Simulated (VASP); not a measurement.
# LaAl (Cmcm) in VASP: single point with PBEsol

Aim: the single point of LaAl with PBEsol.

Program: VASP 6.6.1. These are calculated values, not measurements. Logs are shortened: lines on timing, memory, paths and dates and some standing lists are left out, and cuts for length are marked.

### Step 1. The cell of the first run

It takes space group Cmcm (No. 63, orthorhombic). The conventional cell has a = 9.383 Å, b = 7.681 Å, c = 5.649 Å, α = 90.00°, β = 90.00°, γ = 90.00°. Within 3.6 Å of Al (site symmetry m2m) lie 2 Al at 2.75 Å and 8 La at 3.20 to 3.29 Å. Al (site symmetry 2/m) has 4 Al at 2.75 to 2.82 Å and 8 La at 3.37 to 3.56 Å within 3.6 Å. La (site symmetry m) has 8 Al at 3.20 to 3.56 Å and 7 La at 3.35 to 4.07 Å within 4.2 Å.

### Step 2. Single point, PBEsol

File INCAR:

```
PREC     = Accurate       # precision mode
ENCUT    = 500            # plane-wave cutoff, eV
EDIFF    = 1E-6           # SCF threshold, eV
ISMEAR   = 0              # smearing method
SIGMA    = 0.05           # smearing width, eV
LREAL    = F              # projectors in reciprocal space
LASPH    = T              # aspherical terms in the spheres
NELM     = 300            # most SCF steps
ALGO     = All            # electronic algorithm
ISIF     = 2              # what is computed and relaxed
LWAVE    = F              # write WAVECAR
LCHARG   = T              # write CHGCAR
GGA      = PS             # functional
LVHAR    = T            
NBANDS   = 38             # bands
GGA_COMPAT= F            
LMAXMIX  = 6              # l up to which the mixer works
ISEARCH  = 1            
KPAR     = 4
```

File KPOINTS:

```
Automatic mesh
0
Gamma
  6 6 6
```

File POSCAR:

```
LaAl
1.0
    4.6913445901     -3.8404483762      0.0000000000
    4.6913445901      3.8404483762      0.0000000000
    0.0000000000      0.0000000000      5.6494295213
Al La
4 4
Direct
    0.3065092076      0.6934907924      0.7500000000
    0.6934907924      0.3065092076      0.2500000000
    0.0000000000      0.0000000000      0.5000000000
    0.0000000000      0.0000000000      0.0000000000
    0.4874305609      0.1550525560      0.7500000000
    0.5125694391      0.8449474440      0.2500000000
    0.8449474440      0.5125694391      0.7500000000
    0.1550525560      0.4874305609      0.2500000000
```

Potentials or basis: VASP PAW PBE potentials, release 64 (Al, La).

Run with:

```sh
cat potpaw_PBE.64/Al/POTCAR potpaw_PBE.64/La/POTCAR > POTCAR
mpirun -np 4 vasp_std > vasp.out
```

OUTCAR:

```text
PREC = Accurate
   ENCUT = 500
   EDIFF = 1E-6
   ISMEAR = 0
   LREAL = F
   LASPH = T
   NELM = 300
   ISIF = 2
   GGA = PS

 ion  position               nearest neighbor table
   1  0.307  0.693  0.750-   3 2.75   4 2.75   5 3.20   7 3.20   7 3.23   5 3.23   8 3.29   6 3.29
                             8 3.29   6 3.29
   2  0.693  0.307  0.250-   3 2.75   4 2.75   6 3.20   8 3.20   6 3.23   8 3.23   5 3.29   5 3.29
                             7 3.29   7 3.29
   3  0.000  0.000  0.500-   1 2.75   2 2.75   4 2.82   4 2.82   6 3.37   7 3.37   8 3.37   5 3.37

   4  0.000  0.000  0.000-   1 2.75   2 2.75   3 2.82   3 2.82   6 3.37   7 3.37   8 3.37   5 3.37

   5  0.487  0.155  0.750-   1 3.20   1 3.23   2 3.29   2 3.29   7 3.35   4 3.37   3 3.37   6 3.38
                             6 3.38
   6  0.513  0.845  0.250-   2 3.20   2 3.23   1 3.29   1 3.29   8 3.35   3 3.37   4 3.37   5 3.38
                             5 3.38
   7  0.845  0.513  0.750-   1 3.20   1 3.23   2 3.29   2 3.29   5 3.35   4 3.37   3 3.37   8 3.38
                             8 3.38
   8  0.155  0.487  0.250-   2 3.20   2 3.23   1 3.29   1 3.29   6 3.35   3 3.37   4 3.37   7 3.38
                             7 3.38

  LATTYP: Found a base centered orthorhombic cell.
 ALAT       =     7.6808967524
 B/A-ratio  =     1.2215616851
 C/A-ratio  =     0.7355169199

  Lattice vectors:

 A1 = (  -4.6913445901,  -3.8404483762,   0.0000000000)
 A2 = (   4.6913445901,  -3.8404483762,   0.0000000000)
 A3 = (   0.0000000000,   0.0000000000,   5.6494295213)

Analysis of symmetry for initial positions (statically):
=====================================================================
 Subroutine PRICEL returns:
 Original cell was already a primitive cell.

 Routine SETGRP: Setting up the symmetry group for a
 base centered orthorhombic supercell.

 Subroutine GETGRP returns: Found  8 space group operations
 (whereof  4 operations were pure point group operations)
 out of a pool of  8 trial point group operations.

The static configuration has the point symmetry C_2h.
 The point group associated with its full space group is D_2h.

Analysis of symmetry for dynamics (positions and initial velocities):
=====================================================================
 Subroutine PRICEL returns:
 Original cell was already a primitive cell.

 Routine SETGRP: Setting up the symmetry group for a
 base centered orthorhombic supercell.

 Subroutine GETGRP returns: Found  8 space group operations
 (whereof  4 operations were pure point group operations)
 out of a pool of  8 trial point group operations.

The dynamic configuration has the point symmetry C_2h.
 The point group associated with its full space group is D_2h.

 Subroutine INISYM returns: Found  8 space group operations
 (whereof  4 operations are pure point group operations),
 and found     1 'primitive' translations

----------------------------------------------------------------------------------------

                                     Primitive cell

  volume of cell :     203.5700

  direct lattice vectors                    reciprocal lattice vectors
     4.691344590 -3.840448376  0.000000000     0.106579253 -0.130193131  0.000000000
     4.691344590  3.840448376  0.000000000     0.106579253  0.130193131  0.000000000
     0.000000000  0.000000000  5.649429521     0.000000000  0.000000000  0.177009023

  length of vectors
     6.062817645  6.062817645  5.649429521     0.168253941  0.168253941  0.177009023

  position of ions in fractional coordinates (direct lattice)
     0.306509208  0.693490792  0.750000000
     0.693490792  0.306509208  0.250000000
     0.000000000  0.000000000  0.500000000
     0.000000000  0.000000000  0.000000000
     0.487430561  0.155052556  0.750000000
     0.512569439  0.844947444  0.250000000
     0.844947444  0.512569439  0.750000000
     0.155052556  0.487430561  0.250000000

  ion indices of the primitive-cell ions
   primitive index   ion index
                 1           1
                 2           2
                 3           3
                 4           4
                 5           5
                 6           6
                 7           7
                 8           8

----------------------------------------------------------------------------------------

 KPOINTS: Automatic mesh

Automatic generation of k-mesh.
 Grid dimensions read from file:
 generate k-points for:    6    6    6

 Generating k-lattice:

  Cartesian coordinates                     Fractional coordinates (reciprocal lattice)
     0.017763209 -0.021698855  0.000000000     0.166666667 -0.000000000  0.000000000
     0.017763209  0.021698855  0.000000000    -0.000000000  0.166666667  0.000000000
     0.000000000  0.000000000  0.029501504     0.000000000  0.000000000  0.166666667

  Length of vectors
     0.028042323  0.028042323  0.029501504

  Shift w.r.t. Gamma in fractional coordinates (k-lattice)
     0.000000000  0.000000000  0.000000000

 Subroutine IBZKPT returns following result:
 ===========================================

 Found     52 irreducible k-points:

 Following reciprocal coordinates:
            Coordinates               Weight
  0.000000  0.000000  0.000000      1.000000
  0.166667  0.000000  0.000000      4.000000
  0.333333  0.000000  0.000000      4.000000
  0.500000  0.000000  0.000000      2.000000
  0.166667  0.166667  0.000000      2.000000
  0.333333  0.166667  0.000000      4.000000
[... 16 lines left out ...]
  0.333333  0.333333  0.166667      4.000000
  0.500000  0.333333  0.166667      8.000000
 [... further k-points ...]
   k-points           NKPTS =     52   k-points in BZ     NKDIM =     52   number of bands    NBANDS=     38
   number of dos      NEDOS =    301   number of ions     NIONS =      8
   total plane-waves  NPLWV =  96768
   dimension x,y,z NGX =    48 NGY =   48 NGZ =   42
   dimension x,y,z NGXF=    96 NGYF=   96 NGZF=   84
   ions per type =               4   4
   NGX,Y,Z   is equivalent  to a cutoff of  13.16, 13.16, 12.36 a.u.
   NGXF,Y,Z  is equivalent  to a cutoff of  26.32, 26.32, 24.72 a.u.
 SYSTEM =  unknown system
   PREC   = accura    normal or accurate (medium, high low for compatibility)
   ISTART =      0    job   : 0-new  1-cont  2-samecut
   ICHARG =      2    charge: 1-file 2-atom 10-const
   ISPIN  =      1    spin polarized calculation?
   LNONCOLLINEAR =      F non collinear calculations
   LSORBIT =      F    spin-orbit coupling
   LASPH  =      T    aspherical Exc in radial PAW
   ENCUT  =  500.0 eV  36.75 Ry    6.06 a.u.  11.05 11.05 10.30*2*pi/ulx,y,z
   NELM   =    300;   NELMIN=  2; NELMDL= -5     # of ELM steps
   EDIFF  = 0.1E-05   stopping-criterion for ELM
   LREAL  =      F    real-space projection
   EDIFFG = 0.1E-04   stopping-criterion for IOM
   NSW    =      0    number of steps for IOM
   IBRION =     -1    ionic relax: 0-MD 1-quasi-New 2-CG
   NFREE  =      0    steps in history (QN), initial steepest desc. (CG)
   ISIF   =      2    stress and relaxation
   ISYM   =      2    0-nonsym 1-usesym 2-fastsym
   POTIM  = 0.5000    time-step for ionic-motion
   TEBEG  =    0.0;   TEEND  =   0.0 temperature during run
   PSTRESS=    0.0 pullay stress
   NELECT =      56.0000    total number of electrons
   NUPDOWN=      -1.0000    fix difference up-down
   EMIN   =  10.00;   EMAX   =-10.00  energy-range for DOS
   EFERMI =   0.00;   METHOD = LEGACY
   ISMEAR =     0;   SIGMA  =   0.05  broadening in eV -4-tet -1-fermi 0-gaus
   EFERMI_NEDOS =   21; number of points for ismear=-14 and -15
   IALGO  =     58    algorithm
   IMIX   =      4    mixing-type and parameters
     AMIX     =   0.40;   BMIX     =  1.00
     AMIX_MAG =   1.60;   BMIX_MAG =  1.00
  volume/ion in A,a.u.               =      25.45       171.72
  Fermi-wavevector in a.u.,A,eV,Ry     =   1.064714  2.012017 15.423775  1.133616
  Thomas-Fermi vector in A             =   2.200241
   LORBIT       =      0    0 simple, 1 ext, 2 COOP (PROOUT), +10 PAW based schemes
   GGA     = PS    functional components
   LHFCALC =     F    Hartree Fock is set to
   AEXX    =    0.0000 exact exchange contribution
   IVDW    =     0    specifies the selected vdW correction
   LEPSILON=     F    determine dielectric tensor
   LRPA    =     F    only Hartree local field effects (RPA)
 non-spin polarized calculation
 Gauss-broadening in eV      SIGMA  =   0.05
  energy-cutoff  :      500.00
  volume of cell :      203.57
 maximum number of plane-waves:      5196
 NGX is ok and might be reduce to    48
   NGX = 23   NGY = 23   NGZ = 21

 number of electron      55.9999998 magnetization

 Free energy of the ion-electron system (eV)
  ---------------------------------------------------
  ext. energy  EPLUGINS =         0.00000000
  ---------------------------------------------------
  free energy    TOTEN  =       -41.00706448 eV

  energy without entropy =      -41.00402725  energy(sigma->0) =      -41.00554587

 E-fermi :   8.1060     XC(G=0): -10.0933

 val. band max:        8.0998239777   @ k =   0.3333   0.1667   0.0000
 cond. band min:       8.1108914858   @ k =   0.1667   0.1667   0.3333
 fundamental gap:      0.0110675080
 Fermi energy:         8.1060130916

 k-point     1 :       0.0000    0.0000    0.0000
  band No.  band energies     occupation
      1     -24.6040      2.00000
      2     -24.4136      2.00000
      3     -24.3463      2.00000
      4     -24.2633      2.00000
      5      -9.0346      2.00000
      6      -8.8674      2.00000
[... 30 lines left out ...]
     37       9.7667      0.00000
     38       9.9393      0.00000

 k-point     2 :       0.1667    0.0000    0.0000
  band No.  band energies     occupation
      1     -24.5944      2.00000
      2     -24.4352      2.00000
      3     -24.3324      2.00000
      4     -24.2652      2.00000
      5      -9.0087      2.00000
      6      -8.8653      2.00000
[... 30 lines left out ...]
     37       9.9173      0.00000
     38       9.9597      0.00000
[... 859 lines left out ...]
     37       9.7228      0.00000
     38       9.7688      0.00000

 k-point    24 :       0.5000    0.3333    0.1667
  band No.  band energies     occupation
      1     -24.5149      2.00000
      2     -24.4863      2.00000
      3     -24.3707      2.00000
      4     -24.2570      2.00000
      5      -8.9377      2.00000
      6      -8.8446      2.00000
[... 30 lines left out ...]
     37       9.6675      0.00000
     38       9.7890      0.00000

 [... further k-points ...]

------------------------ aborting loop because EDIFF is reached ----------------------------------------

  FORCE on cell =-STRESS in cart. coord.  units (eV):
  Direction    XX          YY          ZZ          XY          YZ          ZX
  --------------------------------------------------------------------------------------
  -------------------------------------------------------------------------------------
  Total        0.0146145      0.0103382      0.0798393      0.0000000      0.0000000      0.0000000
  in kB        0.1150217      0.0813657      0.6283675      0.0000000      0.0000000      0.0000000
  external PRESSURE =       0.2749183 kB  Pullay stress =       0.0000000 kB

 VOLUME and BASIS-vectors are now :
 -----------------------------------------------------------------------------
  energy-cutoff  :      500.00
  volume of cell :      203.57
      direct lattice vectors                 reciprocal lattice vectors
     4.691344590 -3.840448376  0.000000000     0.106579253 -0.130193131  0.000000000
     4.691344590  3.840448376  0.000000000     0.106579253  0.130193131  0.000000000
     0.000000000  0.000000000  5.649429521     0.000000000  0.000000000  0.177009023

 POSITION                                       TOTAL-FORCE (eV/Angst)
 -----------------------------------------------------------------------------------
      4.69134      1.48618      4.23707        -0.000000     -0.000262      0.000000
      4.69134     -1.48618      1.41236        -0.000000      0.000262      0.000000
      0.00000      0.00000      2.82471        -0.000000      0.000000     -0.000000
      0.00000      0.00000      0.00000        -0.000000     -0.000000     -0.000000
      3.01411     -1.27648      4.23707        -0.001835      0.001986     -0.000000
      6.36858      1.27648      1.41236         0.001835     -0.001986     -0.000000
      6.36858     -1.27648      4.23707         0.001835      0.001986      0.000000
      3.01411      1.27648      1.41236        -0.001835     -0.001986     -0.000000
 -----------------------------------------------------------------------------------
    total drift:                                0.000000     -0.000000      0.000000

  FREE ENERGIE OF THE ION-ELECTRON SYSTEM (eV)
  ---------------------------------------------------
  free  energy   TOTEN  =       -41.0070644826 eV

  energy  without entropy=      -41.0040273913  energy(sigma->0) =      -41.00554594
```

Run time: 4.4 min. Hardware: 4 MPI ranks of Intel Xeon Platinum 8488C (Sapphire Rapids), shared host; peak memory 0.84 GiB.

Results:

```yaml
Free_energy: -41.0071 eV
Pressure: 0.0 GPa
Band_gap_on_the_k_mesh: zero (bands 28 and 29 overlap by 0.62 eV)
```

Forces on the atoms (eV/Å):
```
Al   0.000  0.000  0.000
Al   0.000  0.000  0.000
Al   0.000  0.000  0.000
Al   0.000  0.000  0.000
La  -0.002  0.002  0.000
La   0.002 -0.002  0.000
La   0.002  0.002  0.000
La  -0.002 -0.002  0.000
```

Levels at points of the mesh, in eV from the Fermi level:
```csv
k point,band 25,band 26,band 27,band 28,band 29,band 30,band 31,band 32
"(0.00, 0.00, 0.00)",-1.41,-1.14,-0.88,-0.52,-0.52,0.92,1.18,1.25
"(0.50, 0.00, 0.00)",-1.58,-0.92,-0.56,0.07,0.56,0.59,0.62,0.70
"(0.50, 0.50, 0.00)",-0.94,-0.86,-0.76,-0.52,-0.06,0.56,0.58,0.71
"(0.00, 0.00, 0.50)",-0.51,-0.51,-0.48,-0.48,0.70,0.70,0.75,0.75
"(0.50, 0.00, 0.50)",-0.83,-0.83,-0.72,-0.72,0.26,0.26,0.65,0.65
"(0.50, 0.50, 0.50)",-0.49,-0.49,-0.20,-0.20,0.18,0.18,0.61,0.61
```

Caveat: the PAW data sets were made with another functional, which shifts forces and pressure a little; spin-orbit coupling is left out, which moves the levels of the heavy elements.
